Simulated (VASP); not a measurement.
# ZrAsRu (P-62m) in VASP: a series of runs

The runs below take ZrAsRu through relaxation of shape and atoms at fixed volume, with PBEsol.

Program: VASP 6.6.1. These are calculated values, not measurements. Logs are shortened: lines on timing, memory, paths and dates and some standing lists are left out, and cuts for length are marked.

## 1. The cell of the first run

It takes space group P-62m (No. 189, hexagonal). The conventional cell has a = 6.283 Å, b = 6.283 Å, c = 3.722 Å, α = 90.00°, β = 90.00°, γ = 120.00°. Zr (site symmetry m2m) has 5 As at 2.63 to 2.65 Å and 6 Ru at 2.82 to 2.95 Å and 4 Zr at 3.26 Å within 3.5 Å. Within 3.2 Å of As (site symmetry -62m) lie 6 Ru at 2.41 Å and 3 Zr at 2.63 Å. As (site symmetry -6) has 3 Ru at 2.42 Å and 6 Zr at 2.65 Å within 3.2 Å. Within 3.2 Å of Ru (site symmetry m2m) lie 4 As at 2.41 to 2.42 Å and 2 Ru at 2.66 Å and 6 Zr at 2.82 to 2.95 Å.

## 2. Relaxation of shape and atoms at fixed volume, PBEsol (14.14 Å³/atom)

Contents of INCAR:

```
  PREC = Accurate
  ENCUT = 600
  EDIFF = 1E-7
  ISMEAR = 0
  SIGMA = 0.1
  LREAL = False
  LASPH = True
  NELM = 80
  ALGO = Fast
  ISIF = 4
  LWAVE = False
  LCHARG = False
  GGA = PS
  IBRION = 2
  NSW = 50
  EDIFFG = -0.01
```

Contents of KPOINTS:

```
regular mesh
0
Gamma
  6 6 10
```

Contents of POSCAR:

```
ZrAsRu
1.0
    6.2832133747      0.0000000000      0.0000000000
   -3.1416066874      5.4414223999      0.0000000000
    0.0000000000      0.0000000000      3.7218480000
Zr As Ru
3 3 3
Direct
    0.4183283932      0.4183283932      0.5000000000
    0.5816716068      0.0000000000      0.5000000000
    0.0000000000      0.5816716068      0.5000000000
    0.0000000000      0.0000000000      0.5000000000
    0.6666666667      0.3333333333      0.0000000000
    0.3333333333      0.6666666667      0.0000000000
    0.0000000000      0.2444545931      0.0000000000
    0.2444545931      0.0000000000      0.0000000000
    0.7555454069      0.7555454069      0.0000000000
```

Potentials or basis: VASP PAW PBE potentials, release 64 (Zr_sv, As, Ru_pv).

Started as:

```console
cat potpaw_PBE.64/Zr_sv/POTCAR potpaw_PBE.64/As/POTCAR potpaw_PBE.64/Ru_pv/POTCAR > POTCAR
mpirun -np 1 vasp_std > vasp.out
```

OUTCAR:

```text
PREC = Accurate
   ENCUT = 600
   EDIFF = 1E-7
   ISMEAR = 0
   LREAL = False
   LASPH = True
   NELM = 80
   ISIF = 4
   GGA = PS
   IBRION = 2
   NSW = 50
   EDIFFG = -0.01

 ion  position               nearest neighbor table
   1  0.418  0.418  0.500-   4 2.63   5 2.65   5 2.65   6 2.65   6 2.65   9 2.82   9 2.82   7 2.95
                             7 2.95   8 2.95   8 2.95   3 3.26   3 3.26   2 3.26   2 3.26
   2  0.582  0.000  0.500-   4 2.63   5 2.65   5 2.65   6 2.65   6 2.65   8 2.82   8 2.82   7 2.95
                             7 2.95   9 2.95   9 2.95   3 3.26   3 3.26   1 3.26   1 3.26
   3  0.000  0.582  0.500-   4 2.63   6 2.65   6 2.65   5 2.65   5 2.65   7 2.82   7 2.82   8 2.95
                             8 2.95   9 2.95   9 2.95   2 3.26   1 3.26   2 3.26   1 3.26
   4  0.000  0.000  0.500-   9 2.41   9 2.41   8 2.41   8 2.41   7 2.41   7 2.41   1 2.63   2 2.63
                             3 2.63
   5  0.667  0.333  0.000-   7 2.42   8 2.42   9 2.42   2 2.65   2 2.65   3 2.65   3 2.65   1 2.65
                             1 2.65
   6  0.333  0.667  0.000-   8 2.42   7 2.42   9 2.42   3 2.65   3 2.65   2 2.65   2 2.65   1 2.65
                             1 2.65
   7  0.000  0.244  0.000-   4 2.41   4 2.41   5 2.42   6 2.42   9 2.66   8 2.66   3 2.82   3 2.82
                             2 2.95   2 2.95   1 2.95   1 2.95
   8  0.244  0.000  0.000-   4 2.41   4 2.41   6 2.42   5 2.42   9 2.66   7 2.66   2 2.82   2 2.82
                             3 2.95   3 2.95   1 2.95   1 2.95
   9  0.756  0.756  0.000-   4 2.41   4 2.41   6 2.42   5 2.42   8 2.66   7 2.66   1 2.82   1 2.82
                             3 2.95   3 2.95   2 2.95   2 2.95

  LATTYP: Found a hexagonal cell.
 ALAT       =     6.2832133747
 C/A-ratio  =     0.5923478606

  Lattice vectors:

 A1 = (   6.2832133747,   0.0000000000,   0.0000000000)
 A2 = (  -3.1416066874,   5.4414223999,   0.0000000000)
 A3 = (   0.0000000000,   0.0000000000,   3.7218480000)

Analysis of symmetry for initial positions (statically):
=====================================================================
 Subroutine PRICEL returns:
 Original cell was already a primitive cell.

 Routine SETGRP: Setting up the symmetry group for a
 hexagonal supercell.

 Subroutine GETGRP returns: Found 12 space group operations
 (whereof 12 operations were pure point group operations)
 out of a pool of 24 trial point group operations.

The static configuration has the point symmetry D_3h.

Analysis of symmetry for dynamics (positions and initial velocities):
=====================================================================
 Subroutine PRICEL returns:
 Original cell was already a primitive cell.

 Routine SETGRP: Setting up the symmetry group for a
 hexagonal supercell.

[... 132 lines left out ...]
   EFERMI =   0.00;   METHOD = LEGACY
   ISMEAR =     0;   SIGMA  =   0.10  broadening in eV -4-tet -1-fermi 0-gaus
   EFERMI_NEDOS =   21; number of points for ismear=-14 and -15
   IALGO  =     68    algorithm
   IMIX   =      4    mixing-type and parameters
     AMIX     =   0.40;   BMIX     =  1.00
     AMIX_MAG =   1.60;   BMIX_MAG =  1.00
  volume/ion in A,a.u.               =      14.14        95.41
  Fermi-wavevector in a.u.,A,eV,Ry     =   1.474636  2.786658 29.586570  2.174552
  Thomas-Fermi vector in A             =   2.589383
   LORBIT       =      0    0 simple, 1 ext, 2 COOP (PROOUT), +10 PAW based schemes
   GGA     = PS    functional components
   LHFCALC =     F    Hartree Fock is set to
   AEXX    =    0.0000 exact exchange contribution
   IVDW    =     0    specifies the selected vdW correction
   LEPSILON=     F    determine dielectric tensor
   LRPA    =     F    only Hartree local field effects (RPA)
 conjugate gradient relaxation of ions
 non-spin polarized calculation
 RMM-DIIS sequential band-by-band and
 Gauss-broadening in eV      SIGMA  =   0.10
  energy-cutoff  :      600.00
  volume of cell :      127.25
 maximum number of plane-waves:      4294
   NGX = 25   NGY = 25   NGZ = 15

--------------------------------------- Ionic step        1  -------------------------------------------

 number of electron      92.9999992 magnetization

 Free energy of the ion-electron system (eV)
  ---------------------------------------------------
  ext. energy  EPLUGINS =         0.00000000
  ---------------------------------------------------
  free energy    TOTEN  =       -79.51773077 eV

  energy without entropy =      -79.48189051  energy(sigma->0) =      -79.49981064

------------------------ aborting loop because EDIFF is reached ----------------------------------------

  FORCE on cell =-STRESS in cart. coord.  units (eV):
  Direction    XX          YY          ZZ          XY          YZ          ZX
  --------------------------------------------------------------------------------------
  -------------------------------------------------------------------------------------
  Total       28.7901791     28.7901791     28.5283271     -0.0000000     -0.0000000     -0.0000000
  in kB      362.4950397    362.4950397    359.1980803     -0.0000000     -0.0000000     -0.0000000
  external PRESSURE =     361.3960532 kB  Pullay stress =       0.0000000 kB
[... 73 lines left out ...]
--------------------------------------- Ionic step        3  -------------------------------------------

 number of electron      92.9999991 magnetization

 Free energy of the ion-electron system (eV)
  ---------------------------------------------------
  ext. energy  EPLUGINS =         0.00000000
  ---------------------------------------------------
  free energy    TOTEN  =       -79.51811270 eV

  energy without entropy =      -79.48215211  energy(sigma->0) =      -79.50013240

 E-fermi :  12.8510     XC(G=0): -13.2673

 val. band max:       12.8460305166   @ k =   0.5000   0.0000   0.0000
 cond. band min:      12.8693823506   @ k =   0.3333   0.0000   0.2000
 fundamental gap:      0.0233518340
 Fermi energy:        12.8510044645

 k-point     1 :       0.0000    0.0000    0.0000
  band No.  band energies     occupation
      1     -35.7979      2.00000
      2     -35.7343      2.00000
      3     -35.7343      2.00000
      4     -30.3002      2.00000
      5     -30.0040      2.00000
      6     -30.0040      2.00000
[... 1381 lines left out ...]
     54      15.2973      0.00000
     55      15.9504      0.00000

 [... further k-points ...]

------------------------ aborting loop because EDIFF is reached ----------------------------------------

  FORCE on cell =-STRESS in cart. coord.  units (eV):
  Direction    XX          YY          ZZ          XY          YZ          ZX
  --------------------------------------------------------------------------------------
  -------------------------------------------------------------------------------------
  Total       28.7094395     28.7094395     28.6318494     -0.0000000     -0.0000000     -0.0000000
  in kB      361.4784534    361.4784534    360.5015221     -0.0000000     -0.0000000     -0.0000000
  external PRESSURE =     361.1528097 kB  Pullay stress =       0.0000000 kB
[... 24 lines left out ...]
  FREE ENERGIE OF THE ION-ELECTRON SYSTEM (eV)
  ---------------------------------------------------
  free  energy   TOTEN  =       -79.5181126967 eV

  energy  without entropy=      -79.4821521113  energy(sigma->0) =      -79.50013240

 reached required accuracy - stopping structural energy minimisation
```

CONTCAR:

```text
ZrAsRu
   1.00000000000000
     6.2850110046489363   -0.0000000000054468   -0.0000000000000000
    -3.1425055023791995    5.4429791931073073    0.0000000000000000
     0.0000000000000000   -0.0000000000000000    3.7197192690795586
  Zr              As              Ru
     3     3     3
Direct
     0.4184659362455245    0.4184659362455246    0.5000000000000000
     0.5815340637544755    0.0000000000000002    0.5000000000000000
     0.0000000000000000    0.5815340637544753    0.5000000000000000
     0.0000000000000000    0.0000000000000000    0.5000000000000000
     0.6666666667000030    0.3333333332999970    0.0000000000000000
     0.3333333332999970    0.6666666667000030    0.0000000000000000
     0.9999999999999999    0.2448214067259045    0.0000000000000000
     0.2448214067259040    0.9999999999999997    1.0000000000000000
     0.7551785932740962    0.7551785932740959    0.0000000000000000

  0.00000000E+00  0.00000000E+00  0.00000000E+00
  0.00000000E+00  0.00000000E+00  0.00000000E+00
  0.00000000E+00  0.00000000E+00  0.00000000E+00
  0.00000000E+00  0.00000000E+00  0.00000000E+00
  0.00000000E+00  0.00000000E+00  0.00000000E+00
  0.00000000E+00  0.00000000E+00  0.00000000E+00
  0.00000000E+00  0.00000000E+00  0.00000000E+00
  0.00000000E+00  0.00000000E+00  0.00000000E+00
  0.00000000E+00  0.00000000E+00  0.00000000E+00
```

Wall time 18 min (1 thread of AMD EPYC 9R45 (Zen 5), shared host); peak memory 0.45 GiB.

What came out:

* Free energy: -79.5181 eV
* Energy gained by relaxing: 0.0 meV/atom
* Ionic steps: 3
* Pressure after relaxing: 36.1 GPa
* Largest force after relaxing: 0.008 eV/Å
* Band gap on the k mesh: zero (an odd number of electrons rules out a gap without spin polarisation)

Forces on the atoms (eV/Å):
```
Zr   0.002  0.003  0.000
Zr  -0.004  0.000  0.000
Zr   0.002 -0.003  0.000
As   0.000  0.000  0.000
As   0.000  0.000  0.000
As   0.000  0.000  0.000
Ru   0.004 -0.007  0.000
Ru  -0.008  0.000  0.000
Ru   0.004  0.007  0.000
```

Step by step:
```tsv
step	energy change (eV)	largest force (eV/Å)	pressure (GPa)	volume (Å³)
1	0.0000	0.0781	36.14	127.25
2	-0.0002	0.0619	36.10	127.25
3	-0.0004	0.0076	36.12	127.25
```

Final structure:
```yaml
crystal:
  lattice:
    - [6.28501, 0.00000, 0.00000]
    - [-3.14251, 5.44298, 0.00000]
    - [0.00000, 0.00000, 3.71972]
  atoms:
    - { symbol: Zr, position: [0.41847, 0.41847, 0.50000] }
    - { symbol: Zr, position: [0.58153, 0.00000, 0.50000] }
    - { symbol: Zr, position: [0.00000, 0.58153, 0.50000] }
    - { symbol: As, position: [0.00000, 0.00000, 0.50000] }
    - { symbol: As, position: [0.66667, 0.33333, 0.00000] }
    - { symbol: As, position: [0.33333, 0.66667, 0.00000] }
    - { symbol: Ru, position: [0.00000, 0.24482, 0.00000] }
    - { symbol: Ru, position: [0.24482, 0.00000, 0.00000] }
    - { symbol: Ru, position: [0.75518, 0.75518, 0.00000] }
```

Caveat: the PAW data sets were made with another functional, which shifts forces and pressure a little.

## 3. Relaxation of shape and atoms at fixed volume, PBEsol (14.62 Å³/atom)

This run uses another cell than the first one, of 14.62 Å³/atom.

Contents of INCAR:

```
PREC = Accurate
ENCUT = 600
EDIFF = 1E-7
ISMEAR = 0
SIGMA = 0.1
LREAL = F
LASPH = T
NELM = 80
ALGO = Fast
ISIF = 4
LWAVE = F
LCHARG = F
GGA = PS
IBRION = 2
NSW = 50
EDIFFG = -0.01
```

Contents of KPOINTS:

```
Automatic mesh
0
Gamma
  6 6 10
```

Contents of POSCAR:

```
ZrAsRu
1.0
    6.3511059275      0.0000000000      0.0000000000
   -3.1755529638      5.5002190753      0.0000000000
    0.0000000000      0.0000000000      3.7668840925
Zr As Ru
3 3 3
Direct
    0.4182093626      0.4182093626      0.5000000000
    0.5817906374      0.0000000000      0.5000000000
    0.0000000000      0.5817906374      0.5000000000
    0.0000000000      0.0000000000      0.5000000000
    0.6666666667      0.3333333333      0.0000000000
    0.3333333333      0.6666666667      0.0000000000
    0.0000000000      0.2441213866      0.0000000000
    0.2441213866      0.0000000000      0.0000000000
    0.7558786134      0.7558786134      0.0000000000
```

Potentials or basis: VASP PAW PBE potentials, release 64 (Zr_sv, As, Ru_pv).

Started as:

```console
cat potpaw_PBE.64/Zr_sv/POTCAR potpaw_PBE.64/As/POTCAR potpaw_PBE.64/Ru_pv/POTCAR > POTCAR
mpirun -np 1 vasp_std > vasp.out
```

OUTCAR:

```text
PREC = Accurate
   ENCUT = 600
   EDIFF = 1E-7
   ISMEAR = 0
   LREAL = F
   LASPH = T
   NELM = 80
   ISIF = 4
   GGA = PS
   IBRION = 2
   NSW = 50
   EDIFFG = -0.01

 ion  position               nearest neighbor table
   1  0.418  0.418  0.500-   4 2.66   6 2.68   6 2.68   5 2.68   5 2.68   9 2.85   9 2.85   8 2.98
                             8 2.98   7 2.98   7 2.98   2 3.30   3 3.30   2 3.30   3 3.30
   2  0.582  0.000  0.500-   4 2.66   5 2.68   5 2.68   6 2.68   6 2.68   8 2.85   8 2.85   7 2.98
                             7 2.98   9 2.98   9 2.98   3 3.30   3 3.30   1 3.30   1 3.30
   3  0.000  0.582  0.500-   4 2.66   6 2.68   6 2.68   5 2.68   5 2.68   7 2.85   7 2.85   8 2.98
                             8 2.98   9 2.98   9 2.98   2 3.30   2 3.30   1 3.30   1 3.30
   4  0.000  0.000  0.500-   9 2.44   9 2.44   7 2.44   7 2.44   8 2.44   8 2.44   1 2.66   3 2.66
                             2 2.66
   5  0.667  0.333  0.000-   7 2.45   8 2.45   9 2.45   2 2.68   2 2.68   3 2.68   3 2.68   1 2.68
                             1 2.68
[... 306 lines left out ...]
 E-fermi :  12.3404     XC(G=0): -13.0869

 val. band max:       12.3358239969   @ k =   0.3333   0.3333   0.2000
 cond. band min:      12.3648638559   @ k =   0.3333   0.0000   0.2000
 fundamental gap:      0.0290398589
 Fermi energy:        12.3403904941

 k-point     1 :       0.0000    0.0000    0.0000
  band No.  band energies     occupation
      1     -36.3989      2.00000
      2     -36.3438      2.00000
      3     -36.3438      2.00000
      4     -30.7223      2.00000
      5     -30.4507      2.00000
      6     -30.4507      2.00000
[... 1381 lines left out ...]
     54      14.6894      0.00000
     55      15.3188      0.00000

 [... further k-points ...]

------------------------ aborting loop because EDIFF is reached ----------------------------------------

  FORCE on cell =-STRESS in cart. coord.  units (eV):
  Direction    XX          YY          ZZ          XY          YZ          ZX
  --------------------------------------------------------------------------------------
  -------------------------------------------------------------------------------------
  Total       20.4182307     20.4182307     20.3730159     -0.0000000      0.0000000      0.0000000
  in kB      248.6091382    248.6091382    248.0586103     -0.0000000      0.0000000      0.0000000
  external PRESSURE =     248.4256289 kB  Pullay stress =       0.0000000 kB
[... 24 lines left out ...]
  FREE ENERGIE OF THE ION-ELECTRON SYSTEM (eV)
  ---------------------------------------------------
  free  energy   TOTEN  =       -80.3414014533 eV

  energy  without entropy=      -80.3048524504  energy(sigma->0) =      -80.32312695

 reached required accuracy - stopping structural energy minimisation
```

OSZICAR:

```text
N       E                     dE             d eps       ncg     rms          rms(c)
DAV:   1     0.113005038800E+04    0.11301E+04   -0.55657E+04  4628   0.193E+03
DAV:   2    -0.370444785023E+01   -0.11338E+04   -0.11056E+04  4915   0.554E+02
DAV:   3    -0.790220901960E+02   -0.75318E+02   -0.73631E+02  6611   0.122E+02
[... 46 lines left out ...]
RMM:   4    -0.803413994571E+02   -0.21707E-05   -0.70876E-05  6418   0.327E-02    0.753E-03
RMM:   5    -0.803414008429E+02   -0.13859E-05   -0.21684E-05  7064   0.153E-02    0.545E-03
RMM:   6    -0.803414013339E+02   -0.49095E-06   -0.58943E-06  6565   0.676E-03    0.303E-03
RMM:   7    -0.803414014336E+02   -0.99713E-07   -0.17711E-06  4920   0.390E-03    0.903E-04
RMM:   8    -0.803414014533E+02   -0.19701E-07   -0.50201E-07  3511   0.267E-03
   3 F= -.80341401E+02 E0= -.80323127E+02  d E =-.341601E-03
```

Wall time 14 min (1 thread of Intel Xeon 6975P-C (Granite Rapids), shared host); peak memory 0.52 GiB.

Results:

```
Free energy                  : -80.3414 eV
Energy gained by relaxing    : 0.0 meV/atom
Ionic steps                  : 3
Pressure after relaxing      : 24.8 GPa
Largest force after relaxing : 0.006 eV/Å
Band gap on the k mesh       : zero (an odd number of electrons rules out a gap without spin polarisation)
```

Forces in eV/Å, atoms in the order of the input:
```
Zr   0.003  0.005  0.000
Zr  -0.006  0.000  0.000
Zr   0.003 -0.005  0.000
As   0.000  0.000  0.000
As   0.000  0.000  0.000
As   0.000  0.000  0.000
Ru   0.003 -0.005  0.000
Ru  -0.006  0.000  0.000
Ru   0.003  0.005  0.000
```

The path:
| step | energy change (eV) | largest force (eV/Å) | pressure (GPa) | volume (Å³) |
| --- | --- | --- | --- | --- |
| 1 | 0.0000 | 0.0711 | 24.86 | 131.59 |
| 2 | -0.0003 | 0.0430 | 24.83 | 131.59 |
| 3 | -0.0003 | 0.0062 | 24.84 | 131.59 |

Final structure:
```
CELL_PARAMETERS angstrom
6.35274 0.00000 0.00000
-3.17637 5.50163 0.00000
0.00000 0.00000 3.76495
ATOMIC_POSITIONS crystal
Zr 0.41836 0.41836 0.50000
Zr 0.58164 0.00000 0.50000
Zr 0.00000 0.58164 0.50000
As 0.00000 0.00000 0.50000
As 0.66667 0.33333 0.00000
As 0.33333 0.66667 0.00000
Ru 0.00000 0.24449 0.00000
Ru 0.24449 0.00000 0.00000
Ru 0.75551 0.75551 0.00000
```

Levels at points of the mesh, in eV from the Fermi level:
```csv
k point,band 43,band 44,band 45,band 46,band 47,band 48,band 49,band 50,band 51,band 52
"(0.00, 0.00, 0.00)",-2.11,-0.65,-0.11,-0.11,0.06,0.57,0.92,0.92,1.26,1.45
"(0.50, 0.00, 0.00)",-1.50,-1.21,-0.56,-0.49,-0.09,-0.02,0.91,1.17,1.59,1.81
"(0.00, 0.00, 0.50)",-1.48,-1.48,-1.26,-0.74,-0.74,0.62,1.36,1.36,1.50,1.57
"(0.50, 0.00, 0.50)",-1.70,-1.63,-1.52,-1.12,-1.02,0.66,1.19,1.88,2.06,2.25
```

Caveat: the PAW data sets were made with another functional, which shifts forces and pressure a little.

[end of part 1 of 2]

The gap in the log of VASP goes by the Fermi energy; the results here count the filled bands.